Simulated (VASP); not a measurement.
# In₃Pd₂, self-consistent run: which settings are enough?

In₃Pd₂, P1 (no. 1), 40 atoms in the cell. PBEsol; PAW potentials In_d, Pd (PBE set). VASP 6.6.1.

Wanted: energy within 2 meV/atom; forces within 0.01 eV/Å.

What the run is for: forces in a large cell; Accuracy asked: standard; Cell repeated: 2 × 2 × 2.

POSCAR:
```
In3Pd2
1.0
    9.1224408374      0.0000000000      0.0000000000
   -4.5612204186      7.9002655096      0.0000000000
    0.0000000000      0.0000000000     11.1273691000
In Pd
24 16
Direct
    0.3357500000      0.1636210000      0.1746350000
    0.3299350000      0.1642330000      0.6798320000
    0.3341290000      0.6675220000      0.1775840000
    0.3337430000      0.6666750000      0.6823070000
    0.8337290000      0.1648340000      0.1775990000
    0.8319210000      0.1648210000      0.6772220000
    0.8314830000      0.6699860000      0.1766500000
    0.8330360000      0.6638500000      0.6805570000
    0.1658140000      0.3345350000      0.3228340000
    0.1692080000      0.3339050000      0.8231110000
    0.1667970000      0.8360760000      0.3196370000
    0.1686630000      0.8361740000      0.8215270000
    0.6620430000      0.3267750000      0.3246350000
    0.6682730000      0.3315960000      0.8234980000
    0.6677620000      0.8289210000      0.3206360000
[... 12 lines left out ...]
    0.3391310000      0.6689420000      0.9232580000
    0.8352940000      0.1673760000      0.4268830000
    0.8330270000      0.1642500000      0.9195480000
    0.8345230000      0.6664170000      0.4230890000
    0.8435090000      0.6713130000      0.9270400000
    0.1669910000      0.3356970000      0.0763930000
    0.1677520000      0.3267970000      0.5766250000
    0.1666120000      0.8329930000      0.0764030000
    0.1619290000      0.8339000000      0.5743600000
    0.6659430000      0.3302020000      0.0822140000
    0.6624950000      0.3277340000      0.5763940000
    0.6714490000      0.8382090000      0.0786370000
    0.6711890000      0.8385410000      0.5763850000
```

The series start from Plane-wave cutoff (eV): 290; Projection operators (LREAL): Auto, ROPT -0.00025; Precision mode (PREC): Normal; Parallel layout: defaults; Program: vasp_std; Electronic algorithm: ALGO=Normal; Data layout and linear algebra: defaults. Each series keeps the choices made before it, and each single choice may use up half of a tolerance.

## Plane-wave cutoff (eV)

| Plane-wave cutoff (eV) | Energy less reference (meV/atom) | Forces, largest deviation (eV/Å) | SCF iterations | Time (s) |
|---|---|---|---|---|
| 220 | 46.1 | 0.027 | 16 | 29 |
| 250 | -3.6 | 0.012 | 17 | 32 |
| 290 | -3.2 | 0.011 | 17 | 41 |
| 320 | -1.3 | 0.012 | 17 | 38 |
| 400 (reference) | 0.0 | 0.000 | 17 | 53 |

## Projection operators (LREAL)

| Projection operators (LREAL) | Energy less reference (meV/atom) | Forces, largest deviation (eV/Å) | SCF iterations | Time (s) |
|---|---|---|---|---|
| Auto, ROPT -0.005 | -20.0 | 0.343 | 17 | 52 |
| Auto, ROPT -0.002 | -4.2 | 0.161 | 17 | 52 |
| Auto, ROPT -0.001 | -0.1 | 0.076 | 17 | 59 |
| Auto, ROPT -0.0005 | 0.3 | 0.075 | 17 | 62 |
| Auto, ROPT -0.00025 | 0.1 | 0.003 | 17 | 53 |
| Auto, ROPT -0.0001 | -0.5 | 0.003 | 17 | 66 |
| False (reference) | 0.0 | 0.000 | 17 | 106 |

## Precision mode (PREC)

| Precision mode (PREC) | Energy less reference (meV/atom) | Forces, largest deviation (eV/Å) | SCF iterations | Time (s) |
|---|---|---|---|---|
| SingleN | -1.6 | 0.042 | 17 | 64 |
| Normal | 0.0 | 0.006 | 17 | 53 |
| Accurate (reference) | 0.0 | 0.000 | 17 | 108 |

## Parallel layout

| Parallel layout | Energy less reference (meV/atom) | Forces, largest deviation (eV/Å) | SCF iterations | Time (s) |
|---|---|---|---|---|
| defaults | 0.0 | 0.000 | 17 | 108 |
| NCORE=2 | 0.0 | 0.000 | 18 | 91 |
| NCORE=4 | 0.0 | 0.000 | 18 | 87 |
| NCORE=8 | 0.0 | 0.000 | 17 | 90 |
| NPAR=2 | 0.0 | 0.000 | 18 | 86 |

## Program

| Program | Energy less reference (meV/atom) | Forces, largest deviation (eV/Å) | SCF iterations | Time (s) |
|---|---|---|---|---|
| vasp_std | 0.0 | 0.000 | 17 | 108 |
| vasp_gam | 0.0 | 0.000 | 17 | 65 |

## Electronic algorithm

| Electronic algorithm | Energy less reference (meV/atom) | Forces, largest deviation (eV/Å) | SCF iterations | Time (s) |
|---|---|---|---|---|
| ALGO=Normal | 0.0 | 0.000 | 17 | 65 |
| ALGO=Fast | 0.0 | 0.000 | 23 | 79 |
| ALGO=VeryFast | 0.0 | 0.000 | 25 | 73 |
| ALGO=All ISEARCH=1 | 0.0 | 0.000 | 25 | 100 |

## Data layout and linear algebra

| Data layout and linear algebra | Energy less reference (meV/atom) | Forces, largest deviation (eV/Å) | SCF iterations | Time (s) |
|---|---|---|---|---|
| defaults | 0.0 | 0.000 | 17 | 65 |
| LPLANE=False | 0.0 | 0.000 | 17 | 57 |
| LSCALAPACK=False | 0.0 | 0.000 | 17 | 50 |
| LSCALU=True | 0.0 | 0.000 | 17 | 49 |

## Question

The rows run from the loosest to the tightest (no order: parallel layout, program, electronic algorithm, data layout and linear algebra). For each series: choose the loosest value from which every tighter one stays within half of the tolerance; where there is no order, keep the first row unless others stay within half of the tolerance and take at least 30 % less time, and then take the fastest.

## Answer

- Plane-wave cutoff (eV): 400, the tightest run, since the next looser one is off by more than half of the tolerance (convergence isn't shown beyond it)
- Projection operators (LREAL): Auto, ROPT -0.00025
- Precision mode (PREC): Accurate, the last of the list; the one before it is off by more than half of the tolerance
- Parallel layout: defaults
- Program: vasp_gam
- Electronic algorithm: ALGO=Normal
- Data layout and linear algebra: defaults

## All choices together

| Input | Energy less reference (meV/atom) | Forces, largest deviation (eV/Å) | Time (s) |
|---|---|---|---|
| the program's defaults (naive) | -3.2 | 0.072 | 28 |
| chosen settings | 0.1 | 0.002 | 65 |
| reference settings throughout | 0.0 | 0.000 | 78 |

The chosen settings stay within the tolerance of the reference run, but the reference itself isn't shown to be converged in: Plane-wave cutoff (eV).

## The input

INCAR:
```
SYSTEM = In3Pd2
  GGA = PS
  ISMEAR = 1
  SIGMA = 0.1
  LWAVE = .FALSE.
  LCHARG = .FALSE.
  ISIF = 2
  ISYM = 0
  PREC = Accurate
  LASPH = .TRUE.
  LREAL = Auto
  ALGO = Normal
  EDIFF = 1E-6
  NELM = 120
  GGA_COMPAT = .FALSE.
  ENCUT = 400
  ROPT = -0.00025 -0.00025
```

KPOINTS:
```
k-points
0
Gamma
  1 1 1
```

Commands:
```
cat potpaw_PBE.64/In_d/POTCAR potpaw_PBE.64/Pd/POTCAR > POTCAR
mpirun -np 8 vasp_gam > vasp.out
```

Limits: Only the k mesh 1 × 1 × 1 was run, so its error is untested.

The chosen input took VASP 6.6.1 65 s on 8 cores (Intel Xeon Platinum 8488C (Sapphire Rapids)), a shared host.

## An input that fails: Gamma-only program on a mesh of k points

VASP's message: You are using the Gamma-point-only version with more than one k-point or some other non-Gamma k-point.

k mesh: 1 × 1 × 1 becomes 2 × 2 × 2.

Changes against the starting input:
```
- NELM = 120
+ NELM = 60
- vasp_std
+ vasp_gam
(KPOINTS)
-k-points
+Automatic mesh
-  1 1 1
+  2 2 2
+  0 0 0
```
